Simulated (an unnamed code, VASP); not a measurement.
# Cross-check of TiS2 between VASP and the unnamed code

One calculation is typed for both programs; each brings its own data sets. How far apart do they land? Of the first pair: The structure shown is the start of the unnamed-code relaxation below; VASP solves that cell, so the two are compared at the walk's first step.

Main program and level: unnamed code; plane waves, with VASP 6.6.1 beside it; PBE with D3(BJ).

### 1. Set-up

It takes space group P-3m1 (No. 164, trigonal). Conventional cell: a = 3.461 Å, b = 3.461 Å, c = 5.482 Å, α = 90.00°, β = 90.00°, γ = 120.00°. Nearest to S lie 3 Ti at 2.44 Å. Nearest to Ti lie 6 S at 2.44 Å. Farther neighbours and most contacts between anions are not listed.

### 2. The unnamed code: relaxation, PBE with D3(BJ)

The unnamed code runs on its PAW soft_1 files.

The two programs are compared at the cell with which this relaxation starts, whose forces are those of its first step.

input.yaml reads:

```yaml
crystal:
  lattice:
    - [3.461374872, 0.0, 0.0]
    - [-1.730687436, 2.9976385712, 0.0]
    - [0.0, 0.0, 5.4815513597]
  atoms:
    - { symbol: S, position: [0.3333333333, 0.6666666667, 0.2554390273] }
    - { symbol: S, position: [0.6666666667, 0.3333333333, 0.7445609727] }
    - { symbol: Ti, position: [0.0, 0.0, 0.0] }
kpoints:
  mp_grid: { grid: [15, 15, 8] }
hamiltonian:
  xc: pbe
  dispersion: d3bj
  pseudopotentials: { kind: paw, paw: { folder: soft_1 } }
scf:
  occupations: { method: methfessel_paxton, width: 0.2 }
output:
  forces: true
  stress: true
  eigenvalues: true
relax:
  adjacent_minimum: "off"
  f_tol: 0.001
  max_steps: 60
  cell: { stress_tol: 0.01, fix: [a, b, gamma] }
```

Started as:

```sh
> dft run input.yaml --threads 4 --pin off --max-ram 10240MiB --backend cpu --events-out ev --progress --plain --runs-dir out
```

Numbers of over 12 decimals in the logs are rounded to 6 here.

Log:

```text
Engine: dft, x86_64-unknown-linux-gnu
Pseudopotentials: kind: paw
Pseudopotential: S, paw, valence charge 6, recommended cutoff 420 eV (normal), soft_1/S.paw
Pseudopotential: Ti, paw, valence charge 12, recommended cutoff 420 eV (normal), soft_1/Ti.paw
Functional definition: PBE
  parameter kappa = 0.804
  parameter beta = 0.066725
  exchange = pbe_x(kappa = kappa, mu = beta*pi^2/3)
  correlation = pbe_c(beta = beta)
Crystal: 3 atoms, lattice volume = 56.876 Å³
Basis set: ecut = 420 eV, 1093 PW (Γ), exchange–correlation on 48×48×80 points (8 copies of the dense FFT grid, shifted against one another)
Bands: 16, of which v1, the nominal top of the filled ones, is band 12 counted from 1 (11 counted from 0)
Symmetry: 12 space group operations
Space group: P-3m1 (ITA 164), of the structure as read, at distance tolerance 3.8e-5 Å
k-points: 192 of 1800
Non-local potential: S, projectors of the file, l = 0: 2, l = 1: 2, l = 2: 1
Non-local potential: Ti, projectors of the file, l = 0: 3, l = 1: 2, l = 2: 3, l = 3: 1
PAW form: soft (Blöchl's): semilocal exchange-correlation on the pseudo side does not see the compensation charge
PAW one-centre angular grid: S, 110 points (default); XC on 64 Gauss nodes
PAW one-centre angular grid: Ti, 590 points (default); XC on 64 Gauss nodes
Initial density: superposition of atomic densities (chi_scale 0.1, normalization cell, long waves kept (reshape's long-wave potential 0.04 eV rms))
Initial wavefunctions: pseudopotential atomic-orbital guess
Functional: x = pbe(κ = 0.804, μ = 0.219515), c = pbe(β = 0.066725)
SCF iter   1: F=—  HF=-4310.093066 eV  |F-HF|=—  |Δ(HF+E_count)|=         —  Δρ=7.73e-2  dr2=1.02e1  ethr=3.10e-3  ⟨swp⟩=5.5  Hψ=16491  notcnv=0
preconditioner: auto → Kerker (q_TF=auto, 2.363 Å⁻¹)  [metal: Δε(μ)=0.010 eV  Ē_g=6.353 eV  σ=0.200 eV  W_gap=0.04  n_scr=10 (ndim 8)  ℏωp=19.7 eV  f_vac=0.000  D(μ)=1.68/eV (n_scr^D=10)]
SCF iter   2: F=—  HF=-4309.266891 eV  |F-HF|=—  |Δ(HF+E_count)|=   8.26e-1  S|Δr|=    0.00e0  Δρ=4.00e-2  dr2=3.34e0  ethr=3.10e-3  ⟨swp⟩=2.5  Hψ=5084  notcnv=0
SCF iter   3: F=—  HF=-4308.802988 eV  |F-HF|=—  |Δ(HF+E_count)|=   4.64e-1  S|Δr|=    0.00e0  Δρ=8.43e-3  dr2=1.22e-1  ethr=3.10e-3  ⟨swp⟩=2.8  Hψ=5238  notcnv=0
SCF iter   4: F=—  HF=-4308.788389 eV  |F-HF|=—  |Δ(HF+E_count)|=   1.46e-2  S|Δr|=    0.00e0  Δρ=3.21e-3  dr2=1.10e-2  ethr=5.10e-4  ⟨swp⟩=1.5  Hψ=4549  notcnv=0
SCF iter   5: F=—  HF=-4308.789886 eV  |F-HF|=—  |Δ(HF+E_count)|=   1.50e-3  S|Δr|=    0.00e0  Δρ=1.27e-3  dr2=1.37e-3  ethr=4.56e-5  ⟨swp⟩=2.0  Hψ=4240  notcnv=0
SCF iter   6: F=—  HF=-4308.790438 eV  |F-HF|=—  |Δ(HF+E_count)|=   5.52e-4  S|Δr|=    0.00e0  Δρ=3.52e-4  dr2=9.96e-5  ethr=5.72e-6  ⟨swp⟩=2.0  Hψ=4250  notcnv=0
SCF iter   7: F=—  HF=-4308.790453 eV  |F-HF|=—  |Δ(HF+E_count)|=   1.54e-5  S|Δr|=    0.00e0  Δρ=8.53e-5  dr2=6.21e-6  ethr=4.15e-7  ⟨swp⟩=2.5  Hψ=5008  notcnv=0
SCF iter   8: F=—  HF=-4308.790459 eV  |F-HF|=—  |Δ(HF+E_count)|=   6.10e-6  S|Δr|=    0.00e0  Δρ=2.03e-5  dr2=2.97e-7  ethr=2.59e-8  ⟨swp⟩=2.1  Hψ=4447  notcnv=0
SCF iter   9: F=-4308.790460 eV  HF=-4308.790460 eV  |F-HF|=1.70e-8  |Δ(HF+E_count)|=   3.19e-7  S|Δr|=    0.00e0  Δρ=7.00e-6  dr2=4.00e-8  ethr=4.17e-10  ⟨swp⟩=7.0  Hψ=14992  notcnv=0
SCF 1 converged in 9 iterations: F = -4308.790460 eV  dr2 = 4.00e-8
  greatest PAW one-centre occupation: 0.999 electrons in one spin orbital (limit 2), on the Ti atom at site 2 (counted from 0), in its partial waves of l = 0
relax step   1: F+E_penalty+E_count = -4308.79045975 eV  Δ(F+E_penalty+E_count) = +0.000e0 eV  max|allowed force component| = 1.631e-1 eV/Å  Δτ_max = 0.0000 Å  P = -3.979 GPa  Ω = 56.876 Å³  fix = [a, b, gamma]  reactions: a -5.336, b -5.336 GPa  (9 SCF iters, dr2 threshold 1.00e-7 eV, accepted)
[...]
relax step   4: F+E_penalty+E_count = -4308.79270333 eV  Δ(F+E_penalty+E_count) = +4.203e-5 eV  max|allowed force component| = 6.065e-4 eV/Å  Δτ_max = 0.0000 Å  P = -3.138 GPa  Ω = 56.653 Å³  fix = [a, b, gamma]  reactions: a -4.713, b -4.713 GPa  stress off target by 1.10e-2 GPa on what of the cell is left free  SCF on the basis re-selected at this cell (its energy is not comparable with the rows above)  (7 SCF iters)
[...]
relax step   5: F+E_penalty+E_count = -4308.79270114 eV  Δ(F+E_penalty+E_count) = +2.193e-6 eV  max|allowed force component| = 4.858e-5 eV/Å  Δτ_max = 0.0004 Å  P = -3.141 GPa  Ω = 56.669 Å³  energy of the carried Pulay correction = -2.968e-6 eV  fix = [a, b, gamma]  reactions: a -4.712, b -4.712 GPa  (5 SCF iters, dr2 threshold 3.04e-10 eV, accepted)
[...]
relax step   6: F+E_penalty+E_count = -4308.79270391 eV  Δ(F+E_penalty+E_count) = -2.769e-6 eV  max|allowed force component| = 4.565e-5 eV/Å  Δτ_max = 0.0000 Å  P = -3.141 GPa  Ω = 56.669 Å³  fix = [a, b, gamma]  reactions: a -4.712, b -4.712 GPa  stress off target by 6.35e-5 GPa on what of the cell is left free  SCF on the basis re-selected at this cell (its energy is not comparable with the rows above)  (9 SCF iters)
basis re-selected at this cell: Δ(F+E_penalty+E_count) = -2.769e-6 eV, ΔP = -0.000 GPa vs the last step (what re-selecting the basis moved, of the pressure what is left beyond the Pulay correction that the steps carried, after the strain that the cell walked since its last selection, with what the two solves' SCF thresholds leave and, on support functions, any second-order correction that the steps lacked; it is no m [...]
SCF converged after 9 iterations
Stability not checked: this state was not tested for a lower state beside it, because cold or Methfessel-Paxton smearing, or corrected tetrahedra, fill the levels in a way that the test cannot read (fill_not_monotonic; see scf.lower_state_search)
Free energy (F): -4308.792704 eV
Harris-Foulkes:  -4308.792704 eV  (|F-HF|=9.09e-13)
Internal energy: -4308.796561 eV  (E = F + TS)
E sigma→0 (E₀):  -4308.793668 eV
Entropy (-TS):   0.003857 eV (1.286 meV/atom)
Fermi energy:    8.084131 eV
--- Per-component energies (eV) ---
  E_band       = -211.030618
  E_kinetic    = 489.660456
  E_local      = -1568.345214  (includes V_loc(G=0)·N_el)
  E_nonlocal   = 127.797573
  E_hartree    = 620.726142
  E_xc         = -294.217652
  E_vxc        = -311.188945  (∫ρ·V_xc dr)
  E_paw        = -2257.630645  (= ΣΔE_a)
  E_vpaw       = -190.406707  (= ΣTr[D̂ρ^β])
  E_aug_tail   = -0.000076  (compensation charges beyond the density's cutoff)
  E_ewald      = -1425.617183
  E_disp       = -1.169961  (pairwise vdW)
  E_smearing   = 0.003857  (= −TS)
  E_closure    = -0.000000  (closes the sum)
  Σ components = -4308.792704   (vs F -4308.792704, Δ=0.00e0)
--- Forces (eV/Å), atoms counted from 1 ---
  atom   1  S      0.00000000    -0.00000000     0.00004565
  atom   2  S      0.00000000     0.00000000    -0.00004565
  atom   3  Ti    -0.00000000    -0.00000000    -0.00000000
  max |Σ_I F_I| component: 1.05e-30 eV/Å
--- Stress (GPa, compression-positive) ---
       -4.711651      -0.000000       0.000000
        0.000000      -4.711651       0.000000
        0.000000       0.000000       0.000063
  P = ⅓ Tr σ = -3.1411 GPa (-31.411 kbar)
--- Band table (eV; the first three rows and the last of 192) ---
  k-point 0: bands = [... 8 lower, 5.0248, 7.9422, 7.9422, 8.2772, 8.4174, 8.4174, 8.9986, 11.3453]
  k-point 1: bands = [... 8 lower, 5.0342, 7.8430, 7.9032, 7.9032, 8.4143, 8.4143, 9.1993, 11.4052]
  k-point 2: bands = [... 8 lower, 5.0575, 7.0293, 7.8132, 7.8132, 8.4050, 8.4050, 9.4028, 11.5502]
  k-point 191: bands = [... 8 lower, 4.2337, 4.9106, 5.9224, 5.9224, 9.0018, 9.3980, 9.3980, 11.6300]
--- Relaxed structure (4 steps of the walk, 4 accepted, 2 SCFs on fresh bases) ---
  F+E_penalty+E_count = -4308.79270391 eV   max|allowed force component| = 4.565e-5 eV/Å   (the final SCF, on the basis selected at the relaxed cell)
  cell:  # Å, volume = 56.6689 Å³
    - [3.461375, 0, 0.0]
    - [-1.730687, 2.997639, 0]
    - [0.0, 0, 5.461559]
  atoms:
    - { symbol: S, position: [0.333333, 0.666667, 0.253843] }
    - { symbol: S, position: [0.666667, 0.333333, 0.746157] }
    - { symbol: Ti, position: [0, 0, 0] }
```

It took 42 s on 4 threads of Intel Xeon at 2.50GHz (Skylake/Cascade Lake), shared host; peak memory 0.52 GiB.

In the SCF lines HF is the Harris–Foulkes energy and dr2 the Hartree energy of the density residual, in eV; the loop may stop once dr2 is under the threshold and the program's other checks hold. Hψ counts applications of the Hamiltonian.

### 3. VASP: single point, PBE with D3(BJ), start cell, pair 1

The same cell, functional, mesh and smearing now go to VASP, with its own data sets.

Lines of VASP's logs that name or quote its potential files are left out.

INCAR reads:

```
SYSTEM = TiS2
PREC = Accurate
ENCUT = 400
EDIFF = 1E-06
NELM = 120
ISMEAR = 1
SIGMA = 0.2
LREAL = .FALSE.
ALGO = Normal
GGA = PE
IVDW = 12
NBANDS = 18
LASPH = .TRUE.
LORBIT = 11
LWAVE = .FALSE.
LCHARG = .FALSE.
ISIF = 2
GGA_COMPAT = .FALSE.
KPAR = 2
```

POSCAR reads:

```
TiS2
1.0
    3.4613750000      0.0000000000      0.0000000000
   -1.7306870000      2.9976390000      0.0000000000
    0.0000000000      0.0000000000      5.4815510000
S Ti
2 1
Direct
    0.3333332370      0.6666666667      0.2554390172
    0.6666664741      0.3333333333      0.7445609828
    0.0000000000      0.0000000000      0.0000000000
```

KPOINTS reads:

```
Automatic mesh
0
Gamma
15 15 8
0 0 0
```

PAW data sets: S and Ti_sv (PBE family, release 64).

Started as:

```sh
> mpirun -np 2 vasp_std
```

Log:

```text
[banner, memory and clock lines left out]
running    2 mpi-ranks, on    1 nodes
 distrk:  each k-point on    1 cores,    2 groups
 distr:  one band on    1 cores,    1 groups

 POSCAR found type information on POSCAR S Ti
 POSCAR found :  2 types and       3 ions
 LDA part: xc-table for (Slater+PW92), standard interpolation
 POSCAR, INCAR and KPOINTS ok, starting setup
 FFT: planning ... GRIDC
 FFT: planning ... GRID_SOFT
 FFT: planning ... GRID
 WAVECAR not read
 entering main loop
       N       E                     dE             d eps       ncg     rms          rms(c)
DAV:   1     0.185566790391E+03    0.18557E+03   -0.10211E+04  6912   0.112E+03
DAV:   2    -0.600240926727E+01   -0.19157E+03   -0.18654E+03  7632   0.316E+02
DAV:   3    -0.232034222400E+02   -0.17201E+02   -0.16816E+02  9428   0.935E+01
DAV:   4    -0.238193998425E+02   -0.61598E+00   -0.61502E+00  9416   0.169E+01
DAV:   5    -0.238377986708E+02   -0.18399E-01   -0.18394E-01  9872   0.266E+00    0.143E+01
DAV:   6    -0.210291997653E+02    0.28086E+01   -0.32683E+01  8310   0.468E+01    0.112E+01
DAV:   7    -0.202126617177E+02    0.81654E+00   -0.18971E+01  8744   0.318E+01    0.604E+00
DAV:   8    -0.199385235138E+02    0.27414E+00   -0.32778E+00  7886   0.146E+01    0.279E+00
DAV:   9    -0.198840749537E+02    0.54449E-01   -0.35830E-01  8302   0.473E+00    0.746E-01
DAV:  10    -0.198826748312E+02    0.14001E-02   -0.32337E-02  7956   0.146E+00    0.433E-01
DAV:  11    -0.198851703011E+02   -0.24955E-02   -0.21599E-02  9182   0.108E+00    0.415E-01
DAV:  12    -0.198826568155E+02    0.25135E-02   -0.11613E-02  8962   0.775E-01    0.763E-02
DAV:  13    -0.198827224682E+02   -0.65653E-04   -0.26042E-04  7828   0.123E-01    0.621E-02
DAV:  14    -0.198826792978E+02    0.43170E-04   -0.17701E-04  9764   0.970E-02    0.120E-02
DAV:  15    -0.198826807620E+02   -0.14642E-05   -0.51624E-06  7718   0.201E-02    0.963E-03
DAV:  16    -0.198826796391E+02    0.11229E-05   -0.67622E-06  6888   0.173E-02    0.156E-03
DAV:  17    -0.198826796727E+02   -0.33615E-07   -0.42519E-07  4164   0.424E-03
   1 F= -.21048153E+02 E0= -.21049381E+02  d E =0.368445E-02
```

(Part 1 of 2 ends here.)

[Lines on the potential files, build, host, timing and source positions are cut from VASP's logs without a mark.]

[Logs are printed without paths, hosts, clocks, repeated set-up lines and the standing remarks that a program may print on its own settings, such as how far it seeks lower states.]

[Hosts, paths, dates, database ids (printed as entryN), source tags and the programs' standing remarks are cut or masked in the printed files.]

[VASP runs that did not converge can be left out without a line of their own.]
